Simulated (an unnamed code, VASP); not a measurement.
# SnS2 (Berndtite-2T) in two plane-wave programs, part 2 of 3

Wanted: the spread between two codes on one cell, functional and k mesh. The cell is taken from a series of runs on this material, whose earlier steps may have relaxed, scaled, displaced or heated it; both programs get it as it stands.

VASP 6.6.1 and the unnamed code.

So far: The starting structure; the unnamed code: dielectric response, LDA.

## (3) VASP: dielectric response, LDA

Level of this step: LDA; plane waves and PAW (Sn_d, S) (VASP).

The same cell, functional (in two slightly different forms) and mesh now go to VASP, with its own data sets.

Lines of VASP's logs that name or quote its potential files are left out.

Input file INCAR:

```
SYSTEM = SnS2
PREC = Accurate
ENCUT = 400
EDIFF = 1E-08
NELM = 120
ISMEAR = 0
SIGMA = 0.01
LREAL = .FALSE.
ALGO = Normal
GGA = CA
NBANDS = 19
LORBIT = 11
LWAVE = .FALSE.
LCHARG = .FALSE.
ISIF = 2
LEPSILON = .TRUE.
LASPH = .TRUE.
GGA_COMPAT = .FALSE.
EFERMI = MIDGAP
KPAR = 2
```

Input file POSCAR:

```
SnS2
1.0
    3.6390000000      0.0000000000      0.0000000000
   -1.8195000000      3.1514664444      0.0000000000
    0.0000000000      0.0000000000      5.8680000000
Sn S
1 2
Direct
    0.0000000000      0.0000000000      0.0000000000
    0.3333333333      0.6666666667      0.2500000000
    0.6666666667      0.3333333333      0.7500000000
```

Input file KPOINTS:

```
Automatic mesh
0
Gamma
7 7 4
0 0 0
```

Potentials, in the order of the species: Sn_d and S (LDA family, release 64).

Started as:

```console
$ mpirun -np 2 vasp_std
```

Numbers of over 12 decimals in the logs are rounded to 6 here.

Output:

```text
[banner, memory and clock lines left out]
running    2 mpi-ranks, on    1 nodes
 distrk:  each k-point on    1 cores,    2 groups
 distr:  one band on    1 cores,    1 groups

 POSCAR found type information on POSCAR SnS
 POSCAR found :  2 types and       3 ions
 LDA part: xc-table for (Slater(with rela. corr.)+CA(PZ))
 , standard interpolation
 POSCAR, INCAR and KPOINTS ok, starting setup
 FFT: planning ... GRIDC
 FFT: planning ... GRID_SOFT
 FFT: planning ... GRID
 WAVECAR not read
 entering main loop
       N       E                     dE             d eps       ncg     rms          rms(c)
DAV:   1     0.188995083071E+03    0.18900E+03   -0.10825E+04  1084   0.140E+03
DAV:   2     0.579287165755E+01   -0.18320E+03   -0.17701E+03  1151   0.354E+02
DAV:   3    -0.148761584395E+02   -0.20669E+02   -0.20319E+02  1294   0.113E+02
DAV:   4    -0.155708801119E+02   -0.69472E+00   -0.69326E+00  1306   0.219E+01
DAV:   5    -0.155893303422E+02   -0.18450E-01   -0.18448E-01  1539   0.362E+00    0.872E+00
DAV:   6    -0.151149672764E+02    0.47436E+00   -0.94788E-01  1603   0.108E+01    0.614E+00
DAV:   7    -0.150703635019E+02    0.44604E-01   -0.26490E-01  1332   0.327E+00    0.177E+00
DAV:   8    -0.150655009883E+02    0.48625E-02   -0.26145E-02  1449   0.157E+00    0.601E-01
DAV:   9    -0.150650881734E+02    0.41281E-03   -0.20297E-03  1206   0.344E-01    0.153E-01
DAV:  10    -0.150650844991E+02    0.36743E-05   -0.32965E-04  1402   0.123E-01    0.686E-02
DAV:  11    -0.150650854868E+02   -0.98773E-06   -0.25139E-05  1181   0.318E-02    0.135E-02
DAV:  12    -0.150650850897E+02    0.39709E-06   -0.21783E-06  1427   0.103E-02    0.999E-03
DAV:  13    -0.150650852229E+02   -0.13316E-06   -0.56062E-07  1371   0.732E-03    0.238E-03
DAV:  14    -0.150650852159E+02    0.69804E-08   -0.62392E-08  1216   0.159E-03
   1 F= -.15065085E+02 E0= -.15065085E+02  d E =0.000000E+00
 Linear response reoptimize wavefunctions to high precision
DAV:   1    -0.150650852158E+02    0.13733E-09   -0.64891E-09  1204   0.635E-04
DAV:   2    -0.150650852158E+02   -0.51841E-10   -0.32760E-10   679   0.139E-04
 Linear response G [H, r] |phi>, progress :
  Direction:   1
       N       E                     dE             d eps       ncg     rms
RMM:   1    -0.468354608401E+02   -0.46835E+02    0.10363E+03  1294   0.306E+02
RMM:   2    -0.806091958444E+02   -0.33774E+02   -0.47254E+01  2170   0.419E+01
RMM:   3    -0.813635123573E+02   -0.75432E+00   -0.19399E+00  2110   0.124E+01
RMM:   4    -0.814197237152E+02   -0.56211E-01   -0.19541E-01  2249   0.386E+00
RMM:   5    -0.814288862977E+02   -0.91626E-02   -0.27362E-02  2301   0.152E+00
RMM:   6    -0.814318825122E+02   -0.29962E-02   -0.12603E-02  2340   0.605E-01
RMM:   7    -0.814322269649E+02   -0.34445E-03   -0.23304E-03  2337   0.259E-01
RMM:   8    -0.814322782442E+02   -0.51279E-04    0.76073E-04  2377   0.103E-01
RMM:   9    -0.814323020765E+02   -0.23832E-04    0.72621E-04  2401   0.465E-02
RMM:  10    -0.814322936292E+02    0.84473E-05   -0.64064E-04  2389   0.204E-02
RMM:  11    -0.814322914048E+02    0.22244E-05   -0.23155E-04  2293   0.969E-03
RMM:  12    -0.814322899791E+02    0.14257E-05   -0.28382E-04  1999   0.508E-03
RMM:  13    -0.814322906029E+02   -0.62387E-06    0.74412E-05  1799   0.299E-03
RMM:  14    -0.814322907967E+02   -0.19372E-06   -0.22107E-05  1684   0.197E-03
RMM:  15    -0.814322906430E+02    0.15362E-06    0.92996E-05  1549   0.153E-03
RMM:  16    -0.814322906774E+02   -0.34315E-07   -0.76910E-05  1506   0.133E-03
RMM:  17    -0.814322905882E+02    0.89200E-07    0.42328E-05  1435   0.122E-03
RMM:  18    -0.814322904011E+02    0.18707E-06    0.45388E-05  1427   0.117E-03
RMM:  19    -0.814322904307E+02   -0.29646E-07    0.11027E-04  1398   0.114E-03
RMM:  20    -0.814322903772E+02    0.53549E-07   -0.16059E-05  1403   0.113E-03
 Linear response G [H, r] |phi>, progress :
  Direction:   2
       N       E                     dE             d eps       ncg     rms
RMM:   1    -0.520791187247E+02   -0.52079E+02    0.97159E+02  1288   0.303E+02
RMM:   2    -0.840759668671E+02   -0.31997E+02   -0.49083E+01  2168   0.420E+01
RMM:   3    -0.844867680667E+02   -0.41080E+00   -0.17480E+00  2132   0.119E+01
RMM:   4    -0.845512352728E+02   -0.64467E-01   -0.14962E-01  2243   0.361E+00
RMM:   5    -0.845604720690E+02   -0.92368E-02   -0.50953E-03  2290   0.137E+00
RMM:   6    -0.845647791147E+02   -0.43070E-02   -0.94294E-03  2332   0.531E-01
RMM:   7    -0.845648787923E+02   -0.99678E-04   -0.73463E-04  2339   0.247E-01
RMM:   8    -0.845650942608E+02   -0.21547E-03   -0.56921E-04  2370   0.100E-01
RMM:   9    -0.845650837604E+02    0.10500E-04   -0.66529E-06  2385   0.430E-02
RMM:  10    -0.845650845512E+02   -0.79078E-06    0.70587E-04  2396   0.195E-02
RMM:  11    -0.845650856631E+02   -0.11119E-05   -0.39176E-04  2267   0.944E-03
RMM:  12    -0.845650855219E+02    0.14121E-06   -0.25295E-04  1989   0.471E-03
[...]
RMM:   5    -0.827522029880E+02   -0.46504E-02   -0.67711E-03  2287   0.132E+00
RMM:   6    -0.827560441379E+02   -0.38411E-02   -0.81504E-03  2384   0.501E-01
RMM:   7    -0.827561206425E+02   -0.76505E-04    0.65392E-05  2321   0.209E-01
RMM:   8    -0.827563230602E+02   -0.20242E-03   -0.46706E-04  2370   0.840E-02
RMM:   9    -0.827563338875E+02   -0.10827E-04    0.33580E-06  2366   0.405E-02
[...]
RMM:  10    -0.174056362528E+01   -0.16749E-08    0.37421E-07  1351   0.271E-04
RMM:  11    -0.174056362158E+01    0.37067E-08   -0.24323E-07  1073   0.162E-04
RMM:  12    -0.174056362278E+01   -0.12050E-08    0.11187E-07   947   0.125E-04
RMM:  13    -0.174056362251E+01    0.27273E-09   -0.25028E-07   872   0.105E-04
RMM:  14    -0.174056362362E+01   -0.11110E-08    0.64970E-08   814   0.946E-05
 change of polarisation eV/A/(eV/A) component  2 :    -0.979     3.481    -0.271
 dielectric tensor                  component  2 :    -2.632    10.361    -0.728
 Linear response to external field (no local field effect), progress :
  Direction:   3
       N       E                     dE             d eps       ncg     rms          rms(c)
RMM:   1    -0.680609025663E+00   -0.68061E+00    0.26817E-01  1499   0.929E+00
RMM:   2    -0.151022134345E+01   -0.82961E+00   -0.19465E-01  2153   0.227E+00
RMM:   3    -0.151926067401E+01   -0.90393E-02   -0.76915E-03  2111   0.476E-01
RMM:   4    -0.151944735516E+01   -0.18668E-03   -0.54246E-04  2146   0.127E-01
RMM:   5    -0.151946372410E+01   -0.16369E-04   -0.62843E-05  2201   0.347E-02
RMM:   6    -0.151946476822E+01   -0.10441E-05   -0.48189E-06  2192   0.104E-02
RMM:   7    -0.151946495647E+01   -0.18826E-06   -0.13024E-06  2221   0.358E-03
RMM:   8    -0.151946496092E+01   -0.44414E-08   -0.13594E-06  2102   0.100E-03
RMM:   9    -0.151946494995E+01    0.10969E-07    0.14693E-06  1746   0.392E-04
RMM:  10    -0.151946494192E+01    0.80300E-08    0.73210E-08  1311   0.214E-04
 change of polarisation eV/A/(eV/A) component  3 :    -0.128    -0.271     3.039
 dielectric tensor                  component  3 :    -0.344    -0.728     9.171
 Linear response to external field, progress :
  Direction:   1
       N       E                     dE             d eps       ncg     rms          rms(c)
RMM:   1    -0.709315418526E+00   -0.70932E+00    0.84689E-01  3142   0.995E+00
RMM:   2    -0.165709691599E+01   -0.94778E+00   -0.18574E-01  4601   0.230E+00    0.228E+00
RMM:   3    -0.156507242133E+01    0.92024E-01   -0.11129E-01  4303   0.159E+00    0.115E+00
RMM:   4    -0.159125418426E+01   -0.26182E-01   -0.87278E-02  4671   0.133E+00    0.326E-01
RMM:   5    -0.160819037320E+01   -0.16936E-01   -0.65542E-03  4401   0.441E-01    0.951E-02
RMM:   6    -0.160850886148E+01   -0.31849E-03   -0.96958E-04  4493   0.168E-01    0.247E-02
RMM:   7    -0.160973454572E+01   -0.12257E-02   -0.14924E-04  5007   0.610E-02    0.160E-02
RMM:   8    -0.160972303267E+01    0.11513E-04   -0.11082E-05  4488   0.217E-02    0.418E-03
RMM:   9    -0.160975345213E+01   -0.30419E-04    0.98290E-06  4983   0.778E-03    0.585E-04
RMM:  10    -0.160975881816E+01   -0.53660E-05    0.51042E-07  4972   0.261E-03    0.295E-04
RMM:  11    -0.160975117177E+01    0.76464E-05    0.12610E-06  4736   0.770E-04    0.109E-04
RMM:  12    -0.160975367383E+01   -0.25021E-05    0.52858E-07  4448   0.337E-04    0.250E-05
RMM:  13    -0.160975327919E+01    0.39464E-06   -0.68767E-08  3288   0.146E-04    0.201E-05
RMM:  14    -0.160975282836E+01    0.45083E-06   -0.15671E-07  2292   0.979E-05    0.460E-06
 change of polarisation eV/A/(eV/A) component  1 :     3.050    -0.733     0.018
 dielectric tensor                  component  1 :     9.202    -1.971     0.049
 Linear response to external field, progress :
  Direction:   2
       N       E                     dE             d eps       ncg     rms          rms(c)
RMM:   1    -0.717651797587E+00   -0.71765E+00    0.76353E-01  3107   0.985E+00
RMM:   2    -0.165665160158E+01   -0.93900E+00   -0.18652E-01  4609   0.229E+00    0.228E+00
RMM:   3    -0.156507431782E+01    0.91577E-01   -0.11220E-01  4314   0.159E+00    0.115E+00
RMM:   4    -0.159151660382E+01   -0.26442E-01   -0.90873E-02  4685   0.134E+00    0.325E-01
RMM:   5    -0.160755530452E+01   -0.16039E-01   -0.65065E-03  4391   0.444E-01    0.889E-02
RMM:   6    -0.160857462272E+01   -0.10193E-02   -0.10715E-03  4527   0.173E-01    0.240E-02
RMM:   7    -0.160966702317E+01   -0.10924E-02   -0.10113E-04  4871   0.559E-02    0.138E-02
RMM:   8    -0.160970406450E+01   -0.37041E-04    0.16838E-06  4610   0.175E-02    0.303E-03
RMM:   9    -0.160977483900E+01   -0.70774E-04    0.91887E-07  4986   0.608E-03    0.103E-03
RMM:  10    -0.160975943511E+01    0.15404E-04    0.26936E-07  4729   0.222E-03    0.283E-04
RMM:  11    -0.160975313451E+01    0.63006E-05    0.46462E-07  4982   0.711E-04    0.736E-05
RMM:  12    -0.160975396092E+01   -0.82640E-06   -0.13010E-07  4242   0.263E-04    0.338E-05
RMM:  13    -0.160975318159E+01    0.77932E-06   -0.84107E-08  2921   0.123E-04    0.956E-06
 change of polarisation eV/A/(eV/A) component  2 :    -0.732     3.050     0.000
 dielectric tensor                  component  2 :    -1.968     9.202     0.000
 Linear response to external field, progress :
  Direction:   3
       N       E                     dE             d eps       ncg     rms          rms(c)
RMM:   1    -0.680609025664E+00   -0.68061E+00    0.26817E-01  1499   0.929E+00
RMM:   2    -0.151023529643E+01   -0.82963E+00   -0.19479E-01  2155   0.227E+00    0.297E+00
RMM:   3    -0.110846590679E+01    0.40177E+00   -0.48399E-01  1977   0.267E+00    0.105E+00
RMM:   4    -0.110783887518E+01    0.62703E-03   -0.34085E-02  2090   0.934E-01    0.618E-01
RMM:   5    -0.112345649615E+01   -0.15618E-01   -0.15620E-02  1923   0.653E-01    0.137E-01
RMM:   6    -0.112536280168E+01   -0.19063E-02   -0.11257E-03  2205   0.206E-01    0.691E-02
RMM:   7    -0.112938647235E+01   -0.40237E-02   -0.34285E-04  2006   0.975E-02    0.271E-02
RMM:   8    -0.112918471240E+01    0.20176E-03   -0.19299E-05  2170   0.282E-02    0.162E-02
RMM:   9    -0.112925286805E+01   -0.68156E-04   -0.61365E-06  2247   0.116E-02    0.246E-03
RMM:  10    -0.112921065452E+01    0.42214E-04   -0.38327E-06  2219   0.455E-03    0.132E-03
RMM:  11    -0.112921762534E+01   -0.69708E-05   -0.12141E-05  2261   0.153E-03    0.944E-04
RMM:  12    -0.112921593454E+01    0.16908E-05    0.30913E-06  2218   0.806E-04    0.148E-04
RMM:  13    -0.112921740951E+01   -0.14750E-05   -0.76665E-07  2062   0.265E-04    0.459E-05
RMM:  14    -0.112921774988E+01   -0.34037E-06    0.11166E-06  1494   0.119E-04    0.200E-05
RMM:  15    -0.112921792228E+01   -0.17240E-06   -0.12230E-06   911   0.843E-05    0.506E-06
 change of polarisation eV/A/(eV/A) component  3 :    -0.158    -0.218     2.146
 dielectric tensor                  component  3 :    -0.425    -0.587     6.772
 Born effective charges drift removed
```

From OUTCAR (step 3):

```text
ion  position               nearest neighbor table
   1  0.000  0.000  0.000-   2 2.56   3 2.56   3 2.56   2 2.56   3 2.56   2 2.56
   2  0.333  0.667  0.250-   1 2.56   1 2.56   1 2.56
   3  0.667  0.333  0.750-   1 2.56   1 2.56   1 2.56

  LATTYP: Found a hexagonal cell.
 ALAT       =     3.6390000000
 C/A-ratio  =     1.6125309151

 Subroutine GETGRP returns: Found 12 space group operations
 (whereof 12 operations were pure point group operations)

The static configuration has the point symmetry D_3d.

 Found     28 irreducible k-points:

   k-points           NKPTS =     28   k-points in BZ     NKDIM =     28   number of bands    NBANDS=     19

   dimension x,y,z NGX =    24 NGY =   24 NGZ =   40
   dimension x,y,z NGXF=    48 NGYF=   48 NGZF=   80

   ENCUT  =  400.0 eV  29.40 Ry    5.42 a.u.   5.93  5.93  9.57*2*pi/ulx,y,z

   NELECT =      26.0000    total number of electrons

 k-points in reciprocal lattice and weights: Automatic mesh
   0.00000000  0.00000000  0.00000000       0.005
   0.14285714  0.00000000  0.00000000       0.031
   0.28571429  0.00000000  0.00000000       0.031
   0.42857143  0.00000000  0.00000000       0.031
   0.14285714  0.14285714  0.00000000       0.031
   0.28571429  0.14285714  0.00000000       0.061
   0.42857143  0.14285714  0.00000000       0.031
   0.28571429  0.28571429  0.00000000       0.031
   0.00000000  0.00000000  0.25000000       0.010
[...]
0.42857143  0.14285714  0.50000000       0.031
   0.28571429  0.28571429  0.50000000       0.031

 average (electrostatic) potential at core
       1-101.5282       2 -86.2874       3 -86.2874

  Total       -0.2962261     -0.2962261     -0.3270211     -0.0000000      0.0000000      0.0000000
  in kB       -7.0525957     -7.0525957     -7.7857689     -0.0000000      0.0000000      0.0000000
  external PRESSURE =      -7.2969868 kB  Pullay stress =       0.0000000 kB

  energy-cutoff  :      400.00
  volume of cell :       67.30
      direct lattice vectors                 reciprocal lattice vectors
     3.639000000  0.000000000  0.000000000     0.274800769  0.158656298  0.000000000
    -1.819500000  3.151466444  0.000000000     0.000000000  0.317312596  0.000000000
     0.000000000  0.000000000  5.868000000     0.000000000  0.000000000  0.170415815

 POSITION                                       TOTAL-FORCE (eV/Angst)
 -----------------------------------------------------------------------------------
      0.00000      0.00000      0.00000        -0.000000      0.000000      0.000000
     -0.00000      2.10098      1.46700         0.000000      0.000000      0.000564
      1.81950      1.05049      4.40100        -0.000000      0.000000     -0.000564
 -----------------------------------------------------------------------------------
    total drift:                               -0.000000      0.000000      0.000000

 MACROSCOPIC STATIC DIELECTRIC TENSOR (including local field effects in DFT)
 ------------------------------------------------------
           9.202097     0.000000     0.000000
           0.000000     9.202097     0.000000
           0.000000    -0.000000     6.771735
 ------------------------------------------------------

 PIEZOELECTRIC TENSOR (including local field effects)  for field in x, y, z        (C/m^2)
          XX          YY          ZZ          XY          YZ          ZX
  --------------------------------------------------------------------------------
  x     0.00000     0.00000     0.00000     0.00000     0.00000     0.00000
  y     0.00000     0.00000     0.00000     0.00000     0.00000     0.00000
  z     0.00000     0.00000     0.00000     0.00000     0.00000     0.00000

 BORN EFFECTIVE CHARGES (including local field effects) (in |e|, cummulative output)
 ---------------------------------------------------------------------------------
 ion    1
    1     4.94105     0.00000     0.00000
    2     0.00000     4.94105     0.00000
    3     0.00000     0.00000     1.88021
 ion    2
    1    -2.47052     0.00000     0.00000
    2     0.00000    -2.47052     0.00000
    3     0.00000    -0.00000    -0.94010
 ion    3
    1    -2.47052     0.00000     0.00000
    2     0.00000    -2.47052     0.00000
    3     0.00000    -0.00000    -0.94010
```

The dielectric response converges more slowly with the mesh than energies do, so tensor and charges may still move on a finer one.

## (4) Differences

Known differences besides the potentials themselves: the two LDA forms differ slightly; fixed occupations in the unnamed code, narrow Gaussian smearing in VASP; VASP's response is taken on the typed mesh, the unnamed code refines its own for the field response alone; the cutoff is 420 eV in the unnamed code and 400 eV in VASP; VASP's log shows a relativistic correction to its local exchange, the unnamed code's none. Total energies have different zeros and are not compared.

Both answers:

| quantity | unnamed code | VASP | difference |
| --- | --- | --- | --- |
| ε∞ xx | 9.00 | 9.20 | -2.16 % |
| ε∞ yy | 9.00 | 9.20 | -2.16 % |
| ε∞ zz | 6.74 | 6.77 | -0.52 % |

(Part 2 of 3 ends here.)

[Lines on the potential files, build, host, timing and source positions are cut from VASP's logs without a mark.]

[Logs are printed without paths, hosts, clocks, repeated set-up lines and the standing remarks that a program may print on its own settings, such as how far it seeks lower states.]

[Hosts, paths, dates, database ids (printed as entryN), source tags and the programs' standing remarks are cut or masked in the printed files.]

[VASP runs that did not converge can be left out without a line of their own.]
